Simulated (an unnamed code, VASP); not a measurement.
# TaP in two plane-wave programs

Aim: how closely do two programs agree when they are given the same cell, functional and k mesh?

Program: the unnamed code. Level of theory: plane waves, with VASP 6.6.1 beside it; relaxation of cell and atoms at PBE. Results are calculated unless marked as measured.

## Step 1: Starting point

Symmetry: I4_1md, No. 109, tetragonal system. Conventional cell: a = 3.325 Å, b = 3.325 Å, c = 11.401 Å, α = 90.00°, β = 90.00°, γ = 90.00°. Nearest to Ta lie 6 P at 2.53 to 2.54 Å. Nearest to P lie 6 Ta at 2.53 to 2.54 Å. Farther neighbours are not listed.

As a file:

```cif
data_structure
_symmetry_space_group_name_H-M 'P 1'
_symmetry_Int_Tables_number 1
_cell_length_a 6.1665
_cell_length_b 6.1665
_cell_length_c 6.1665
_cell_angle_alpha 148.719
_cell_angle_beta 148.719
_cell_angle_gamma 44.825
_cell_volume 63.02
loop_
_atom_site_label
_atom_site_type_symbol
_atom_site_fract_x
_atom_site_fract_y
_atom_site_fract_z
_atom_site_occupancy
Ta1 Ta 0.74958 0.74958 0.00000 1
Ta2 Ta 0.49958 0.99958 0.50000 1
P3 P 0.16642 0.16642 0.00000 1
P4 P 0.91642 0.41642 0.50000 1
```

## Step 2: unnamed code: relaxation of cell and atoms, PBE

The unnamed code runs on its default PAW (the set named soft_2) files.

The relaxed volume is the usual yardstick between codes: its relative difference is about their pressure difference at one cell divided by the bulk modulus.

input.yaml

```yaml
crystal:
  lattice:
    - [-1.6624996, 1.6624996, 5.70069652]
    - [1.6624996, -1.6624996, 5.70069652]
    - [1.6624996, 1.6624996, -5.70069652]
  atoms:
    - { symbol: Ta, position: [0.74958442, 0.74958442, 0.0] }
    - { symbol: Ta, position: [0.49958442, 0.99958442, 0.5] }
    - { symbol: P, position: [0.16641757, 0.16641757, 0.0] }
    - { symbol: P, position: [0.91641757, 0.41641757, 0.5] }
hamiltonian:
  xc: pbe
  pseudopotentials: { kind: paw }
kpoints:
  mp_grid: { grid: [14, 14, 14] }
scf:
  occupations: { method: gaussian, width: 0.05 }
relax:
  f_tol: 0.01
  max_steps: 60
  cell: { stress_tol: 0.05 }
output:
  forces: true
  stress: true
```

Command:

```bash
$ dft run input.yaml --threads 4 --pin off --max-ram 9216MiB --backend cpu --events-out ev --progress --plain --runs-dir out
```

Numbers of over 12 decimals in the logs are rounded to 6 here.

What it wrote:

```text
basis.fft_grid_basis auto: the FFT boxes are laid along the combinations [[1, 0, 1], [0, 1, 1], [0, 0, 1]] of the cell's own vectors, 3.325, 3.325 and 6.167 Å long. The dense box has 24×24×45 points. Along the cell's own vectors, as sized, it would have 45×45×45, 3.52 times as many. Of the 8 symmetry operations that the crystal satisfies within crystal.symmetry.tolerance (time reversal apart; of a slab, those that ke [...]
Engine: dft, aarch64-unknown-linux-gnu
Pseudopotentials: kind: paw
Pseudopotential: Ta, paw, valence charge 13, recommended cutoff 420 eV (normal), Ta.paw
Pseudopotential: P, paw, valence charge 5, recommended cutoff 420 eV (normal), P.paw
Functional definition: PBE
  parameter kappa = 0.804
  parameter beta = 0.066725
  exchange = pbe_x(kappa = kappa, mu = beta*pi^2/3)
  correlation = pbe_c(beta = beta)
Crystal: 4 atoms, lattice volume = 63.025 Å³
Basis set: ecut = 420 eV, 1215 PW (Γ), FFT grids on a1+a3, a2+a3, a3, exchange–correlation on 48×48×90 points (8 copies of the dense FFT grid, shifted against one another)
Bands: 22, of which v1, the nominal top of the filled ones, is band 18 counted from 1 (17 counted from 0)
Symmetry: 8 space group operations
Space group: I41md (ITA 109), of the structure as read, at distance tolerance 4.0e-5 Å
k-points: 244 of 2744 (time reversal used)
Non-local potential: Ta, projectors of the file, l = 0: 3, l = 1: 2, l = 2: 2, l = 3: 1
Non-local potential: P, projectors of the file, l = 0: 2, l = 1: 2, l = 2: 2
PAW form: soft (Blöchl's): semilocal exchange-correlation on the pseudo side does not see the compensation charge
PAW one-centre angular grid: Ta, 590 points (default); XC on 64 Gauss nodes
PAW one-centre angular grid: P, 110 points (default); XC on 64 Gauss nodes
Initial density: superposition of atomic densities (neutral atoms: chi_scale 0, normalization atom), corrected by the library's trained network
Initial wavefunctions: pseudopotential atomic-orbital guess
Functional: x = pbe(κ = 0.804, μ = 0.219515), c = pbe(β = 0.066725)
SCF iter   1: F=—  HF=-21379.710346 eV  |F-HF|=—  |Δ(HF+E_count)|=         —  Δρ=8.10e-3  dr2=3.53e-2  ethr=1.77e-3  ⟨swp⟩=6.0  Hψ=27544  notcnv=0
preconditioner: auto → Kerker (q_TF=auto, 2.485 Å⁻¹)  [metal: Δε(μ)=0.016 eV  Ē_g=7.235 eV  σ=0.050 eV  W_gap=0.18  n_scr=12 (ndim 8)  ℏωp=20.9 eV  f_vac=0.000  D(μ)=0.35/eV (n_scr^D=0)]
SCF iter   2: F=—  HF=-21379.706828 eV  |F-HF|=—  |Δ(HF+E_count)|=   3.52e-3  Δρ=4.31e-3  dr2=7.85e-3  ethr=9.80e-5  ⟨swp⟩=1.1  Hψ=7365  notcnv=0
SCF iter   3: F=—  HF=-21379.706832 eV  |F-HF|=—  |Δ(HF+E_count)|=   3.19e-6  Δρ=9.04e-4  dr2=3.72e-4  ethr=2.18e-5  ⟨swp⟩=2.1  Hψ=7109  notcnv=0
SCF iter   4: F=—  HF=-21379.706838 eV  |F-HF|=—  |Δ(HF+E_count)|=   6.09e-6  Δρ=1.26e-4  dr2=1.16e-5  ethr=1.03e-6  ⟨swp⟩=2.3  Hψ=7665  notcnv=0
SCF iter   5: F=—  HF=-21379.706836 eV  |F-HF|=—  |Δ(HF+E_count)|=   2.04e-6  Δρ=2.22e-5  dr2=2.82e-7  ethr=3.21e-8  ⟨swp⟩=2.0  Hψ=7695  notcnv=0
SCF iter   6: F=-21379.706836 eV  HF=-21379.706836 eV  |F-HF|=2.35e-9  |Δ(HF+E_count)|=   5.55e-8  Δρ=3.79e-6  dr2=8.92e-9  ethr=2.78e-10  ⟨swp⟩=4.2  Hψ=18994  notcnv=0
SCF 1 converged in 6 iterations: F = -21379.706836 eV  dr2 = 8.92e-9
  greatest PAW one-centre occupation: 0.999 electrons in one spin orbital (limit 2), on the Ta atom at site 1 (counted from 0), in its partial waves of l = 0
relax step   1: F+E_penalty+E_count = -21379.70683562 eV  Δ(F+E_penalty+E_count) = +0.000e0 eV  max|allowed force component| = 1.006e-2 eV/Å  Δτ_max = 0.0000 Å  P = +1.686 GPa  Ω = 63.025 Å³  (6 SCF iters, dr2 threshold 1.00e-7 eV, accepted)
[...]
relax step   2: F+E_penalty+E_count = -21379.70814287 eV  Δ(F+E_penalty+E_count) = -1.307e-3 eV  max|allowed force component| = 1.492e-2 eV/Å  Δτ_max = 0.0021 Å  P = -1.072 GPa  Ω = 63.832 Å³  energy of the carried Pulay correction = -2.471e-4 eV  (4 SCF iters, dr2 threshold 4.00e-7 eV, accepted)
[...]
relax step   3: F+E_penalty+E_count = -21379.70951534 eV  Δ(F+E_penalty+E_count) = -1.372e-3 eV  max|allowed force component| = 6.311e-4 eV/Å  Δτ_max = 0.0012 Å  P = -0.032 GPa  Ω = 63.526 Å³  energy of the carried Pulay correction = -1.539e-4 eV  (4 SCF iters, dr2 threshold 4.00e-7 eV, accepted)
[...]
relax step   4: F+E_penalty+E_count = -21379.70952312 eV  Δ(F+E_penalty+E_count) = -7.780e-6 eV  max|allowed force component| = 8.019e-4 eV/Å  Δτ_max = 0.0002 Å  P = +0.012 GPa  Ω = 63.510 Å³  energy of the carried Pulay correction = -1.488e-4 eV  (3 SCF iters, dr2 threshold 1.15e-8 eV, accepted)
[...]
relax step   5: F+E_penalty+E_count = -21379.70968119 eV  Δ(F+E_penalty+E_count) = -1.581e-4 eV  max|allowed force component| = 7.837e-4 eV/Å  Δτ_max = 0.0000 Å  P = +0.015 GPa  Ω = 63.510 Å³  stress off target by 3.14e-2 GPa  SCF on the basis re-selected at this cell (its energy is not comparable with the rows above)  (4 SCF iters)
basis re-selected at this cell: Δ(F+E_penalty+E_count) = -1.581e-4 eV, ΔP = +0.003 GPa vs the last step (what re-selecting the basis moved, of the pressure what is left beyond the Pulay correction that the steps carried, after the strain that the cell walked since its last selection, with what the two solves' SCF thresholds leave and, on support functions, any second-order correction that the steps lacked; it is no m [...]
SCF converged after 4 iterations
Free energy (F): -21379.709681 eV
Harris-Foulkes:  -21379.709681 eV  (|F-HF|=0.00e0)
Internal energy: -21379.709185 eV  (E = F + TS)
E sigma→0 (E₀):  -21379.709433 eV
Entropy (-TS):   -0.000496 eV (-0.124 meV/atom)
Fermi energy:    15.894611 eV
--- Per-component energies (eV) ---
  E_band       = -215.143265
  E_kinetic    = 879.220804
  E_local      = -1416.399116  (includes V_loc(G=0)·N_el)
  E_nonlocal   = 96.071581
  E_hartree    = 501.585287
  E_xc         = -564.028346
  E_vxc        = -535.185372  (∫ρ·V_xc dr)
  E_paw        = -17932.437138  (= ΣΔE_a)
  E_vpaw       = -242.022077  (= ΣTr[D̂ρ^β])
  E_aug_tail   = 0.000327  (compensation charges beyond the density's cutoff)
  E_ewald      = -2943.722585
  E_smearing   = -0.000496  (= −TS)
  E_closure    = 0.000000  (closes the sum)
  Σ components = -21379.709681   (vs F -21379.709681, Δ=0.00e0)
--- Forces (eV/Å), atoms counted from 1 ---
  atom   1  Ta    -0.00000000    -0.00000000     0.00078375
  atom   2  Ta     0.00000000     0.00000000     0.00078375
  atom   3  P     -0.00000000     0.00000000    -0.00078356
  atom   4  P      0.00000000    -0.00000000    -0.00078356
  max |Σ_I F_I| component: 3.94e-7 eV/Å
--- Stress (GPa, compression-positive) ---
        0.007334      -0.000000      -0.000000
       -0.000000       0.007334       0.000000
       -0.000000       0.000000       0.031385
  P = ⅓ Tr σ = 0.0154 GPa (0.154 kbar)
--- Relaxed structure (4 steps of the walk, 4 accepted, 1 SCFs on fresh bases) ---
  F+E_penalty+E_count = -21379.70968119 eV   max|allowed force component| = 7.837e-4 eV/Å   (the final SCF, on the basis selected at the relaxed cell)
  cell:  # Å, volume = 63.5098 Å³
    - [-1.668339, 1.668339, 5.704427]
    - [1.668339, -1.668339, 5.704427]
    - [1.668339, 1.668339, -5.704427]
  atoms:
    - { symbol: Ta, position: [0.749494, 0.749494, 0] }
    - { symbol: Ta, position: [0.499494, 0.999494, 0.500000] }
    - { symbol: P, position: [0.166508, 0.166508, 0] }
    - { symbol: P, position: [0.916508, 0.416508, 0.500000] }
```

It took 35 s on 4 threads of Arm Neoverse V1, shared host; peak memory 0.65 GiB; 2.3 min of CPU time.

## Step 3: VASP: relaxation of cell and atoms, PBE

The same cell, functional, mesh and smearing now go to VASP, with its own data sets and cutoff.

Lines of VASP's logs that name or quote its potential files are left out.

INCAR

```
SYSTEM = TaP
PREC = Accurate
ENCUT = 450
EDIFF = 1E-07
NELM = 100
ISMEAR = 0
SIGMA = 0.05
LREAL = .FALSE.
ALGO = Normal
GGA = PE
NBANDS = 22
LASPH = .TRUE.
LORBIT = 11
LWAVE = .FALSE.
LCHARG = .FALSE.
KPAR = 8
IBRION = 2
NSW = 50
ISIF = 3
EDIFFG = -0.002
```

POSCAR

```
TaP
1.0
   -1.6624996000      1.6624996000      5.7006965200
    1.6624996000     -1.6624996000      5.7006965200
    1.6624996000      1.6624996000     -5.7006965200
Ta P
2 2
Direct
    0.7495844200      0.7495844200      0.0000000000
    0.4995844200      0.9995844200      0.5000000000
    0.1664175700      0.1664175700      0.0000000000
    0.9164175700      0.4164175700      0.5000000000
```

KPOINTS

```
Automatic mesh
0
Gamma
14 14 14
0 0 0
```

PAW data sets: Ta_pv and P (PBE family, release 64).

Command:

```bash
$ mpirun -np 8 vasp_std
```

What it wrote:

```text
[banner, memory and clock lines left out]
running    8 mpi-ranks, on    1 nodes
 distrk:  each k-point on    1 cores,    8 groups
 distr:  one band on    1 cores,    1 groups

 POSCAR found type information on POSCAR TaP
 POSCAR found :  2 types and       4 ions
|                                                                             |
|           W    W    AA    RRRRR   N    N  II  N    N   GGGG   !!!           |
|           W    W   A  A   R    R  NN   N  II  NN   N  G    G  !!!           |
|           W    W  A    A  R    R  N N  N  II  N N  N  G       !!!           |
|           W WW W  AAAAAA  RRRRR   N  N N  II  N  N N  G  GGG   !            |
|           WW  WW  A    A  R   R   N   NN  II  N   NN  G    G                |
|           W    W  A    A  R    R  N    N  II  N    N   GGGG   !!!           |
|                                                                             |
|     For optimal performance we recommend to set                             |
|       NCORE = 2 up to number-of-cores-per-socket                            |
|     NCORE specifies how many cores store one orbital (NPAR=cpu/NCORE).      |
|     This setting can greatly improve the performance of VASP for DFT.       |
|     The default, NCORE=1 might be grossly inefficient on modern             |
|     multi-core architectures or massively parallel machines. Do your        |
|     Unfortunately you need to use the default for GW and RPA                |
|     calculations (for HF NCORE is supported but not extensively tested      |
|     yet).                                                                   |
|                                                                             |

 LDA part: xc-table for (Slater+PW92), standard interpolation
 POSCAR, INCAR and KPOINTS ok, starting setup
 FFT: planning ... GRIDC
 FFT: planning ... GRID_SOFT
 FFT: planning ... GRID
 WAVECAR not read
 entering main loop
       N       E                     dE             d eps       ncg     rms          rms(c)
DAV:   1     0.221100066048E+03    0.22110E+03   -0.15599E+04 10744   0.128E+03
DAV:   2    -0.306397609596E+02   -0.25174E+03   -0.24167E+03 12324   0.356E+02
DAV:   3    -0.401324726685E+02   -0.94927E+01   -0.92561E+01 14036   0.625E+01
DAV:   4    -0.402892782784E+02   -0.15681E+00   -0.15617E+00 13248   0.796E+00
DAV:   5    -0.402930400830E+02   -0.37618E-02   -0.37587E-02 13920   0.108E+00    0.253E+01
DAV:   6    -0.382865999568E+02    0.20064E+01   -0.63087E+00 13218   0.155E+01    0.114E+01
DAV:   7    -0.381994520020E+02    0.87148E-01   -0.59821E-01 15084   0.497E+00    0.352E+00
DAV:   8    -0.381825701674E+02    0.16882E-01   -0.55244E-02 13170   0.115E+00    0.297E-01
DAV:   9    -0.381821823612E+02    0.38781E-03   -0.48078E-03 13614   0.370E-01    0.152E-01
DAV:  10    -0.381822108263E+02   -0.28465E-04   -0.48185E-04 12914   0.188E-01    0.225E-02
DAV:  11    -0.381822039758E+02    0.68504E-05   -0.20978E-05 13618   0.384E-02    0.176E-02
DAV:  12    -0.381822004869E+02    0.34889E-05   -0.80372E-06 13074   0.217E-02    0.513E-03
DAV:  13    -0.381822005464E+02   -0.59489E-07   -0.38095E-07 12684   0.474E-03
   1 F= -.38182201E+02 E0= -.38181953E+02  d E =-.381822E+02
[...]
2 F= -.38173145E+02 E0= -.38172893E+02  d E =0.905595E-02
[...]
3 F= -.38185299E+02 E0= -.38185052E+02  d E =-.309850E-02
[...]
4 F= -.38185360E+02 E0= -.38185111E+02  d E =-.606670E-04
[...]
5 F= -.38185368E+02 E0= -.38185118E+02  d E =-.686829E-04
 curvature:  -0.65 expect dE=-0.241E-05 dE for cont linesearch -0.197E-08
 trial: gam= 0.02984 g(F)=  0.303E-05 g(S)=  0.657E-06 ort = 0.563E-06 (trialstep = 0.954E+00)
 search vector abs. value=  0.382E-05
 bond charge predicted
       N       E                     dE             d eps       ncg     rms          rms(c)
DAV:   1    -0.381853670427E+02    0.63039E-06   -0.35564E-04 10850   0.151E-01    0.690E-03
DAV:   2    -0.381853691142E+02   -0.20715E-05   -0.28784E-05 12518   0.418E-02    0.295E-03
DAV:   3    -0.381853689164E+02    0.19780E-06   -0.49561E-07 14100   0.555E-03    0.144E-03
DAV:   4    -0.381853688688E+02    0.47571E-07   -0.12670E-07  8884   0.254E-03
   6 F= -.38185369E+02 E0= -.38185119E+02  d E =-.113822E-05
 trial-energy change:   -0.000001  1 .order   -0.000001   -0.000004    0.000001
 step:   0.6786(harm=  0.6786)  dis= 0.00014  next Energy=   -38.185369 (dE=-0.126E-05)
 reached required accuracy - stopping structural energy minimisation
```

Hardware: 8 MPI ranks of Intel Xeon Platinum 8488C (Sapphire Rapids), shared host.

OUTCAR, selected parts (step 3):

```text
ion  position               nearest neighbor table
   1  0.750  0.750  0.000-   4 2.53   4 2.53   3 2.54   3 2.54   3 2.54   3 2.54   2 3.30   2 3.30
                             2 3.30   2 3.30
   2  0.500  1.000  0.500-   3 2.53   3 2.53   4 2.54   4 2.54   4 2.54   4 2.54   1 3.30   1 3.30
                             1 3.30   1 3.30
   3  0.166  0.166  0.000-   2 2.53   2 2.53   1 2.54   1 2.54   1 2.54   1 2.54
   4  0.916  0.416  0.500-   1 2.53   1 2.53   2 2.54   2 2.54   2 2.54   2 2.54

  LATTYP: Found a body centered tetragonal cell.
 ALAT       =     3.3249992000
 C/A-ratio  =     3.4289912130

 Subroutine GETGRP returns: Found  8 space group operations
 (whereof  4 operations were pure point group operations)

The static configuration has the point symmetry C_2v.
 The point group associated with its full space group is C_4v.

 Found    244 irreducible k-points:

   k-points           NKPTS =    244   k-points in BZ     NKDIM =    244   number of bands    NBANDS=     22

   dimension x,y,z NGX =    48 NGY =   48 NGZ =   48
   dimension x,y,z NGXF=    96 NGYF=   96 NGZF=   96

   ENCUT  =  450.0 eV  33.07 Ry    5.75 a.u.  10.67 10.67 10.67*2*pi/ulx,y,z

   NELECT =      32.0000    total number of electrons

 k-points in reciprocal lattice and weights: Automatic mesh
   0.00000000  0.00000000  0.00000000       0.000
   0.07142857  0.00000000  0.00000000       0.003
   0.14285714  0.00000000  0.00000000       0.003
   0.21428571  0.00000000  0.00000000       0.003
   0.28571429  0.00000000  0.00000000       0.003
   0.35714286  0.00000000 -0.00000000       0.003
   0.42857143  0.00000000  0.00000000       0.003
   0.50000000  0.00000000 -0.00000000       0.001
   0.07142857  0.07142857 -0.00000000       0.003
[...]
-0.42857143 -0.42857143  0.42857143       0.001
   0.50000000  0.50000000  0.50000000       0.000

 average (electrostatic) potential at core
       1 -35.2058       2 -35.2058       3 -80.8926       4 -80.8926

 E-fermi :   7.7963

 k-point     1 :       0.0000    0.0000    0.0000
  band No.  band energies     occupation
    ...
     12       5.2602      2.00000
     13       5.3321      2.00000
     14       5.8475      2.00000
     15       6.1600      2.00000
     16       6.1600      2.00000
     17       8.8201      0.00000
     18       9.7607      0.00000
     19      10.3680      0.00000
     20      10.9742      0.00000
     21      11.0916      0.00000
    ...

 k-point     2 :       0.0714    0.0000    0.0000
  band No.  band energies     occupation
    ...
     12       5.2076      2.00000
     13       5.4107      2.00000
     14       5.7152      2.00000
     15       6.1384      2.00000
     16       6.3050      2.00000
     17       8.6988      0.00000
     18       9.5653      0.00000
     19      10.3878      0.00000
     20      10.6592      0.00000
     21      11.2781      0.00000
    ...

 k-point     3 :       0.1429    0.0000    0.0000
  band No.  band energies     occupation
    ...
     12       5.0694      2.00000
     13       5.5119      2.00000
     14       5.7701      2.00000
     15       6.0395      2.00000
     16       6.5747      2.00000
     17       8.4803      0.00000
     18       9.2433      0.00000
     19       9.9636      0.00000
     20      10.5290      0.00000
     21      11.2869      0.00000
    ...

  Total        0.0009506      0.0009506     -0.0039102      0.0000000      0.0000000      0.0000000
  in kB        0.0239677      0.0239677     -0.0985873      0.0000000      0.0000000      0.0000000
  external PRESSURE =      -0.0168840 kB  Pullay stress =       0.0000000 kB

  energy-cutoff  :      450.00
  volume of cell :       63.55
      direct lattice vectors                 reciprocal lattice vectors
    -1.668586307  1.668586307  5.706045762     0.000000000  0.299654862  0.087626356
     1.668586307 -1.668586307  5.706045762     0.299654862  0.000000000  0.087626356
     1.668586307  1.668586307 -5.706045762     0.299654862  0.299654862  0.000000000

 POSITION                                       TOTAL-FORCE (eV/Angst)
 -----------------------------------------------------------------------------------
      1.66859      1.66859      2.84727        -0.000000      0.000000      0.001529
      1.66859     -0.00000      5.70029         0.000000     -0.000000      0.001529
      0.00000      0.00000      1.90019        -0.000000     -0.000000     -0.001529
      0.00000      1.66859      4.75321         0.000000      0.000000     -0.001529
 -----------------------------------------------------------------------------------
    total drift:                               -0.000000     -0.000000     -0.000003

  FREE ENERGIE OF THE ION-ELECTRON SYSTEM (eV)
  ---------------------------------------------------
  free  energy   TOTEN  =       -38.1853688688 eV

  energy  without entropy=      -38.1848698353  energy(sigma->0) =      -38.18511935

 reached required accuracy - stopping structural energy minimisation

 total charge
# of ion       s       p       d       tot
------------------------------------------
    1        0.289   6.189   2.401   8.878
    2        0.289   6.189   2.401   8.878
    3        1.010   1.562   0.000   2.572
    4        1.010   1.562   0.000   2.572
--------------------------------------------------
tot          2.598  15.500   4.802  22.900

[... 3 further parts left out ...]
```

The run keeps the 8 symmetry operations of its start, so it cannot find a distortion of lower symmetry.

## Step 4: Differences

Known differences besides the PAW data sets themselves: both relaxations stop at a tolerance, which leaves soft axes loose, and VASP keeps its plane-wave basis; the data sets hold 36 valence electrons in the unnamed code (default PAW (the set named soft_2) files) and 32 in VASP; the cutoff is 420 eV in the unnamed code and 450 eV in VASP; the unnamed code adds a Pulay correction to the stress that steers its cell, VASP none. Total energies have different zeros and are not compared.

The two programs side by side:

```csv
quantity,unnamed code,VASP,difference
volume (Å³),63.51,63.55,-0.06 %
"edge a after relaxation, in the typed setting (Å)",6.173,6.175,-0.03 %
```

The walks stopped with 0.02 GPa left in the unnamed code and 0.00 GPa in VASP; each walk ends within a tolerance, so the volume difference is uncertain by about these residues over the bulk modulus, most in soft cells.

## Step 5: Results

```
difference in volume (relaxation of cell and atoms, PBE) : -0.058 %
```

What this shows: The difference in volume is -0.058 % (relaxation of cell and atoms, PBE), within the 1.2 % picked in this series as the mark of a large difference, as far as the stopping tolerances let one tell. How closely two codes agree says nothing of how well the functional describes the real material.

[Lines on the potential files, build, host, timing and source positions are cut from VASP's logs without a mark.]

[Logs are printed without paths, hosts, clocks, repeated set-up lines and the standing remarks that a program may print on its own settings, such as how far it seeks lower states.]

[Hosts, paths, dates, database ids (printed as entryN), source tags and the programs' standing remarks are cut or masked in the printed files.]
